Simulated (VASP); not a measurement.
# AgB2 (P6/mmm) in VASP: further runs, part 2 of 2

VASP 6.6.1.

## Step 4: Single point, r2SCAN

File INCAR:

```
SYSTEM = AgB2
PREC = Accurate
ENCUT = 460
EDIFF = 1E-6
ISMEAR = 0
SIGMA = 0.05
LREAL = .False.
LASPH = .True.
NELM = 100
ALGO = Normal
ISIF = 2
LWAVE = .False.
LCHARG = .False.
METAGGA = R2SCAN
LMIXTAU = .True.
ADDGRID = .False.
```

File KPOINTS:

```
regular mesh
0
Gamma
  2 2 2
  0 0 0
```

File POSCAR:

```
AgB2
1.0
    3.0000000000      0.0000000000      0.0000000000
   -1.5000000000      2.5980762114      0.0000000000
    0.0000000000      0.0000000000      3.2400000000
Ag B
1 2
Direct
    0.0172000000      0.0014340000     -0.0107780000
    0.6537670000      0.3220700000      0.4709270000
    0.3421410000      0.7037590000      0.5156140000
```

Potentials or basis: VASP PAW PBE potentials, release 64 (Ag, B).

Launch:

```sh
$ cat potpaw_PBE.64/Ag/POTCAR potpaw_PBE.64/B/POTCAR > POTCAR
$ mpirun -np 1 vasp_std > vasp.out
```

OUTCAR:

```text
SYSTEM = AgB2
   PREC = Accurate
   ENCUT = 460
   EDIFF = 1E-6
   ISMEAR = 0
   LREAL = .False.
   LASPH = .True.
   NELM = 100
   ISIF = 2
   METAGGA = R2SCAN

 Found      8 irreducible k-points:

 Following reciprocal coordinates:
            Coordinates               Weight
  0.000000  0.000000  0.000000      1.000000
  0.500000 -0.000000  0.000000      1.000000
  0.000000  0.500000  0.000000      1.000000
  0.500000  0.500000  0.000000      1.000000
  0.000000  0.000000  0.500000      1.000000
  0.500000 -0.000000  0.500000      1.000000
   k-points           NKPTS =      8   k-points in BZ     NKDIM =      8   number of bands    NBANDS=     12
   number of dos      NEDOS =    301   number of ions     NIONS =      3
   total plane-waves  NPLWV =  13824
   dimension x,y,z NGX =    24 NGY =   24 NGZ =   24
   dimension x,y,z NGXF=    48 NGYF=   48 NGZF=   48
   ions per type =               1   2
   NGX,Y,Z   is equivalent  to a cutoff of  13.30, 13.30, 12.31 a.u.
   NGXF,Y,Z  is equivalent  to a cutoff of  26.60, 26.60, 24.63 a.u.
 SYSTEM =  AgB2
   PREC   = accura    normal or accurate (medium, high low for compatibility)
   ISTART =      0    job   : 0-new  1-cont  2-samecut
   ICHARG =      2    charge: 1-file 2-atom 10-const
   ISPIN  =      1    spin polarized calculation?
   LNONCOLLINEAR =      F non collinear calculations
   LSORBIT =      F    spin-orbit coupling
   LASPH  =      T    aspherical Exc in radial PAW
   ENCUT  =  460.0 eV  33.81 Ry    5.81 a.u.   5.25  5.25  5.67*2*pi/ulx,y,z
[... 67 lines left out ...]
      8      11.0266      2.00000
      9      12.6881      0.00000
     10      15.5191      0.00000
     11      16.4586      0.00000
     12      17.4794      0.00000
[... 61 lines left out ...]
 k-point     6 :       0.5000   -0.0000    0.5000
  band No.  band energies     occupation
      1      -0.9420      2.00000
      2       2.3608      2.00000
      3       2.7451      2.00000
      4       3.2156      2.00000
      5       5.9136      2.00000
      6       5.9910      2.00000
      7       6.1806      2.00000
      8       9.2325      2.00000
      9      10.9287      2.00000
     10      11.9829      0.00000
     11      16.1231      0.00000
     12      20.4310      0.00000

 [... further k-points ...]
[... 5 lines left out ...]
  --------------------------------------------------------------------------------------
  -------------------------------------------------------------------------------------
  Total        5.3090209     12.6636960     10.2394262     -0.0348474     -0.4385364     -0.0814849
  in kB      336.8269767    803.4389963    649.6329624     -2.2108671    -27.8226254     -5.1697531
  external PRESSURE =     596.6329785 kB  Pullay stress =       0.0000000 kB

 VOLUME and BASIS-vectors are now :
 -----------------------------------------------------------------------------
  energy-cutoff  :      460.00
  volume of cell :       25.25
      direct lattice vectors                 reciprocal lattice vectors
     3.000000000  0.000000000  0.000000000     0.333333333  0.192450090  0.000000000
    -1.500000000  2.598076211  0.000000000     0.000000000  0.384900179  0.000000000
     0.000000000  0.000000000  3.240000000     0.000000000  0.000000000  0.308641975

 POSITION                                       TOTAL-FORCE (eV/Angst)
 -----------------------------------------------------------------------------------
      0.04945      0.00373      3.20508        -0.567492     -0.062299      0.254447
      1.47820      0.83676      1.52580         0.242170      0.426888      1.285868
     -0.02922      1.82842      1.67059         0.325323     -0.364589     -1.540314
 -----------------------------------------------------------------------------------
    total drift:                               -0.000073     -0.000086      0.000024

  FREE ENERGIE OF THE ION-ELECTRON SYSTEM (eV)
  ---------------------------------------------------
  free  energy   TOTEN  =       -32.1013007862 eV

  energy  without entropy=      -32.0959026329  energy(sigma->0) =      -32.09860171
```

OSZICAR:

```text
N       E                     dE             d eps       ncg     rms          rms(c)
DAV:   1     0.494729562594E+02    0.49473E+02   -0.79201E+03   192   0.123E+03
DAV:   2    -0.370685406584E+02   -0.86541E+02   -0.81320E+02   220   0.264E+02
DAV:   3    -0.392892196010E+02   -0.22207E+01   -0.22006E+01   224   0.438E+01
DAV:   4    -0.393034508089E+02   -0.14231E-01   -0.14226E-01   212   0.371E+00
DAV:   5    -0.393035553124E+02   -0.10450E-03   -0.10450E-03   228   0.316E-01    0.202E+01
DAV:   6    -0.323107233462E+02    0.69928E+01   -0.16447E+01   208   0.593E+01    0.191E+01
DAV:   7    -0.321880520890E+02    0.12267E+00   -0.15368E+00   208   0.175E+01    0.832E+00
DAV:   8    -0.320987558927E+02    0.89296E-01   -0.68095E-01   204   0.530E+00    0.324E+00
DAV:   9    -0.321066712080E+02   -0.79153E-02   -0.32043E-02   216   0.233E+00    0.152E+00
DAV:  10    -0.321007864334E+02    0.58848E-02   -0.75932E-03   208   0.940E-01    0.100E+00
DAV:  11    -0.321001554474E+02    0.63099E-03   -0.95463E-03   208   0.108E+00    0.117E-01
DAV:  12    -0.321011336449E+02   -0.97820E-03   -0.25649E-03   216   0.574E-01    0.216E-01
DAV:  13    -0.321013888191E+02   -0.25517E-03   -0.14284E-03   200   0.363E-01    0.198E-01
DAV:  14    -0.321012861390E+02    0.10268E-03   -0.26642E-04   192   0.186E-01    0.591E-02
DAV:  15    -0.321012958507E+02   -0.97117E-05   -0.60013E-05   196   0.869E-02    0.182E-02
DAV:  16    -0.321013005676E+02   -0.47169E-05   -0.76245E-06   220   0.344E-02    0.666E-03
DAV:  17    -0.321013007862E+02   -0.21860E-06   -0.10492E-06   100   0.138E-02
   1 F= -.32101301E+02 E0= -.32098602E+02  d E =-.539815E-02
```

Run time: 8.3 s. Hardware: 1 thread of Intel Xeon 6975P-C (Granite Rapids), shared host; peak memory 0.14 GiB.

The run converged, but some of its settings lie outside the range that counts as converged, so its numbers aren't taken as properties of the crystal.

Results:

| Item | Value |
| --- | --- |
| Free energy | -32.1013 eV |
| Pressure | 59.7 GPa |
| Largest force | 1.616 eV/Å |
| Band gap on the k mesh | none (metal or under the smearing width) |

Caveat: the k mesh is coarse (spacing up to 1.21 Å⁻¹), so the values aren't converged; the PAW data sets were made with another functional, which shifts forces and pressure a little.

## Step 5: Single point, r2SCAN

Edit INCAR of step 4 so:

```diff
@@ -2,3 +2,3 @@
 PREC = Accurate
-ENCUT = 460
+ENCUT = 520
 EDIFF = 1E-6
```

KPOINTS is that of step 4.

File POSCAR:

```
AgB2
1.0
    3.0000000000      0.0000000000      0.0000000000
   -1.5000000000      2.5980762114      0.0000000000
    0.0000000000      0.0000000000      3.2400000000
Ag B
1 2
Direct
    0.0000000000      0.0000000000      0.0000000000
    0.6666666667      0.3333333333      0.5000000000
    0.3333333333      0.6666666667      0.5000000000
```

Launch:

```sh
$ cat potpaw_PBE.64/Ag/POTCAR potpaw_PBE.64/B/POTCAR > POTCAR
$ mpirun -np 1 vasp_std > vasp.out
```

It took 9.9 s on 1 thread of Intel Xeon 6975P-C (Granite Rapids), shared host; peak memory 0.14 GiB.

These settings aren't checked as converged: the numbers below hold their error.

What came out:

| Property | Result |
| --- | --- |
| Free energy | -32.2150 eV |
| Pressure | 57.7 GPa |
| Band gap on the k mesh | none (metal or under the smearing width) |

Caveat: the k mesh is coarse (spacing up to 1.21 Å⁻¹), so the values aren't converged; the pressure on the cell as given is tens of GPa; the PAW data sets were made with another functional, which shifts forces and pressure a little.

## Step 6: Single point, r2SCAN

INCAR is that of step 5.

KPOINTS is that of step 5.

File POSCAR:

```
AgB2
1.0
    3.0000000000      0.0000000000      0.0000000000
   -1.5000000000      2.5980762114      0.0000000000
    0.0000000000      0.0000000000      3.2400000000
Ag B
1 2
Direct
    0.0172000000      0.0014340000     -0.0107780000
    0.6537670000      0.3220700000      0.4709270000
    0.3421410000      0.7037590000      0.5156140000
```

Potentials or basis: VASP PAW PBE potentials, release 64 (Ag, B).

Launch:

```sh
$ cat potpaw_PBE.64/Ag/POTCAR potpaw_PBE.64/B/POTCAR > POTCAR
$ mpirun -np 1 vasp_std > vasp.out
```

OUTCAR:

```text
SYSTEM = AgB2
   PREC = Accurate
   ENCUT = 520
   EDIFF = 1E-6
   ISMEAR = 0
   LREAL = .False.
   LASPH = .True.
   NELM = 100
   ISIF = 2
   METAGGA = R2SCAN

 Found      8 irreducible k-points:

 Following reciprocal coordinates:
            Coordinates               Weight
  0.000000  0.000000  0.000000      1.000000
  0.500000 -0.000000  0.000000      1.000000
  0.000000  0.500000  0.000000      1.000000
  0.500000  0.500000  0.000000      1.000000
  0.000000  0.000000  0.500000      1.000000
  0.500000 -0.000000  0.500000      1.000000
   k-points           NKPTS =      8   k-points in BZ     NKDIM =      8   number of bands    NBANDS=     12
   number of dos      NEDOS =    301   number of ions     NIONS =      3
   total plane-waves  NPLWV =  13824
   dimension x,y,z NGX =    24 NGY =   24 NGZ =   24
   dimension x,y,z NGXF=    48 NGYF=   48 NGZF=   48
   ions per type =               1   2
   NGX,Y,Z   is equivalent  to a cutoff of  13.30, 13.30, 12.31 a.u.
   NGXF,Y,Z  is equivalent  to a cutoff of  26.60, 26.60, 24.63 a.u.
 SYSTEM =  AgB2
   PREC   = accura    normal or accurate (medium, high low for compatibility)
   ISTART =      0    job   : 0-new  1-cont  2-samecut
   ICHARG =      2    charge: 1-file 2-atom 10-const
   ISPIN  =      1    spin polarized calculation?
   LNONCOLLINEAR =      F non collinear calculations
   LSORBIT =      F    spin-orbit coupling
   LASPH  =      T    aspherical Exc in radial PAW
   ENCUT  =  520.0 eV  38.22 Ry    6.18 a.u.   5.58  5.58  6.02*2*pi/ulx,y,z
   NELM   =    100;   NELMIN=  2; NELMDL= -5     # of ELM steps
   EDIFF  = 0.1E-05   stopping-criterion for ELM
   LREAL  =      F    real-space projection
   EDIFFG = 0.1E-04   stopping-criterion for IOM
   NSW    =      0    number of steps for IOM
   IBRION =     -1    ionic relax: 0-MD 1-quasi-New 2-CG
   NFREE  =      0    steps in history (QN), initial steepest desc. (CG)
   ISIF   =      2    stress and relaxation
   ISYM   =      2    0-nonsym 1-usesym 2-fastsym
   POTIM  = 0.5000    time-step for ionic-motion
   TEBEG  =    0.0;   TEEND  =   0.0 temperature during run
   PSTRESS=    0.0 pullay stress
   NELECT =      17.0000    total number of electrons
   NUPDOWN=      -1.0000    fix difference up-down
   EMIN   =  10.00;   EMAX   =-10.00  energy-range for DOS
   EFERMI =   0.00;   METHOD = LEGACY
   ISMEAR =     0;   SIGMA  =   0.05  broadening in eV -4-tet -1-fermi 0-gaus
   EFERMI_NEDOS =   21; number of points for ismear=-14 and -15
   IALGO  =     38    algorithm
   IMIX   =      4    mixing-type and parameters
     AMIX     =   0.40;   BMIX     =  1.00
     AMIX_MAG =   1.60;   BMIX_MAG =  1.00
  volume/ion in A,a.u.               =       8.42        56.81
  Fermi-wavevector in a.u.,A,eV,Ry     =   1.434779  2.711340 28.008838  2.058591
  Thomas-Fermi vector in A             =   2.554150
   LORBIT       =      0    0 simple, 1 ext, 2 COOP (PROOUT), +10 PAW based schemes
   METAGGA = R2SCAN    functional components
   LHFCALC =     F    Hartree Fock is set to
   AEXX    =    0.0000 exact exchange contribution
   IVDW    =     0    specifies the selected vdW correction
   LEPSILON=     F    determine dielectric tensor
   LRPA    =     F    only Hartree local field effects (RPA)
 non-spin polarized calculation
 Gauss-broadening in eV      SIGMA  =   0.05
  energy-cutoff  :      520.00
  volume of cell :       25.25
 maximum number of plane-waves:       697
 NGX is ok and might be reduce to    24
   NGX = 11   NGY = 11   NGZ = 13

 number of electron      17.0000003 magnetization

 Free energy of the ion-electron system (eV)
  ---------------------------------------------------
  ext. energy  EPLUGINS =         0.00000000
  ---------------------------------------------------
  free energy    TOTEN  =       -32.10354574 eV

  energy without entropy =      -32.09815459  energy(sigma->0) =      -32.10085016

 E-fermi :  11.4480     XC(G=0): -14.2245

 val. band max:       11.4027415808   @ k =   0.0000   0.0000   0.5000
 cond. band min:      11.4789829901   @ k =   0.0000   0.5000   0.5000
 fundamental gap:      0.0762414093
 Fermi energy:        11.4479860179

 k-point     1 :       0.0000    0.0000    0.0000
  band No.  band energies     occupation
      1      -4.4579      2.00000
      2       3.3700      2.00000
      3       3.7921      2.00000
      4       3.9711      2.00000
      5       5.3864      2.00000
      6       5.5644      2.00000
      7       7.4427      2.00000
      8      11.0260      2.00000
      9      12.6874      0.00000
     10      15.5185      0.00000
     11      16.4581      0.00000
     12      17.4789      0.00000

 k-point     2 :       0.5000   -0.0000    0.0000
  band No.  band energies     occupation
      1      -0.2328      2.00000
      2       0.2080      2.00000
      3       2.9537      2.00000
      4       3.3999      2.00000
      5       5.1924      2.00000
      6       6.0776      2.00000
      7       7.1025      2.00000
      8       7.3158      2.00000
      9      14.0569      0.00000
     10      15.2236      0.00000
     11      17.1739      0.00000
     12      17.6179      0.00000

 k-point     3 :       0.0000    0.5000    0.0000
  band No.  band energies     occupation
      1      -0.6365      2.00000
      2       0.4402      2.00000
      3       3.1987      2.00000
      4       3.4571      2.00000
      5       5.0691      2.00000
      6       6.0644      2.00000
      7       7.3007      2.00000
      8       7.5084      2.00000
      9      12.9601      0.00000
     10      15.7110      0.00000
     11      17.4805      0.00000
     12      17.6473      0.00000

 k-point     4 :       0.5000    0.5000    0.0000
  band No.  band energies     occupation
      1      -0.2308      2.00000
      2       0.2221      2.00000
      3       2.9422      2.00000
      4       3.4180      2.00000
      5       5.2108      2.00000
      6       6.0698      2.00000
      7       7.0215      2.00000
      8       7.3161      2.00000
      9      14.0702      0.00000
     10      15.1964      0.00000
     11      17.2532      0.00000
     12      17.6535      0.00000

 k-point     5 :       0.0000    0.0000    0.5000
  band No.  band energies     occupation
      1      -2.3068      2.00000
      2       0.7439      2.00000
      3       4.4204      2.00000
      4       4.5271      2.00000
      5       4.6358      2.00000
      6       4.8579      2.00000
      7       5.7397      2.00000
      8       9.5874      2.00000
      9      11.4027      1.79935
     10      18.0028      0.00000
     11      19.0424      0.00000
     12      20.5993      0.00000

 k-point     6 :       0.5000   -0.0000    0.5000
  band No.  band energies     occupation
      1      -0.9421      2.00000
      2       2.3606      2.00000
      3       2.7447      2.00000
      4       3.2153      2.00000
      5       5.9131      2.00000
      6       5.9905      2.00000
      7       6.1802      2.00000
      8       9.2319      2.00000
      9      10.9282      2.00000
     10      11.9825      0.00000
     11      16.1224      0.00000
     12      20.4305      0.00000

 [... further k-points ...]
[... 5 lines left out ...]
  --------------------------------------------------------------------------------------
  -------------------------------------------------------------------------------------
  Total        5.2924201     12.6413171     10.2183315     -0.0348759     -0.4383120     -0.0814809
  in kB      335.7737499    802.0191820    648.2946216     -2.2126742    -27.8083838     -5.1694938
  external PRESSURE =     595.3625178 kB  Pullay stress =       0.0000000 kB

 VOLUME and BASIS-vectors are now :
 -----------------------------------------------------------------------------
  energy-cutoff  :      520.00
  volume of cell :       25.25
      direct lattice vectors                 reciprocal lattice vectors
     3.000000000  0.000000000  0.000000000     0.333333333  0.192450090  0.000000000
    -1.500000000  2.598076211  0.000000000     0.000000000  0.384900179  0.000000000
     0.000000000  0.000000000  3.240000000     0.000000000  0.000000000  0.308641975

 POSITION                                       TOTAL-FORCE (eV/Angst)
 -----------------------------------------------------------------------------------
      0.04945      0.00373      3.20508        -0.568775     -0.061917      0.254574
      1.47820      0.83676      1.52580         0.242858      0.426674      1.286540
     -0.02922      1.82842      1.67059         0.325917     -0.364757     -1.541114
 -----------------------------------------------------------------------------------
    total drift:                               -0.000069     -0.000088      0.000026

  FREE ENERGIE OF THE ION-ELECTRON SYSTEM (eV)
  ---------------------------------------------------
  free  energy   TOTEN  =       -32.1035457380 eV

  energy  without entropy=      -32.0981545876  energy(sigma->0) =      -32.10085016
```

stdout:

```text
POSCAR found type information on POSCAR AgB
 POSCAR found :  2 types and       3 ions
 scaLAPACK will be used
 -----------------------------------------------------------------------------
|                                                                             |
|                                                                             |
|     You enforced a specific xc type in the INCAR file but a different       |
|     I HOPE YOU KNOW WHAT YOU ARE DOING!                                     |
|                                                                             |
 -----------------------------------------------------------------------------

 LDA part: xc-table for (None), standard interpolation
 POSCAR, INCAR and KPOINTS ok, starting setup
 FFT: planning ... GRIDC
 FFT: planning ... GRID_SOFT
 FFT: planning ... GRID
 WAVECAR not read
 entering main loop
```

Run time: 8.9 s. Hardware: 1 thread of Intel Xeon 6975P-C (Granite Rapids), shared host; peak memory 0.14 GiB.

These settings aren't checked as converged: the numbers below hold their error.

What came out:

- Free energy: -32.1035 eV
- Pressure: 59.5 GPa
- Largest force: 1.617 eV/Å
- Band gap on the k mesh: none (metal or under the smearing width)

Caveat: the k mesh is coarse (spacing up to 1.21 Å⁻¹), so the values aren't converged; the PAW data sets were made with another functional, which shifts forces and pressure a little.
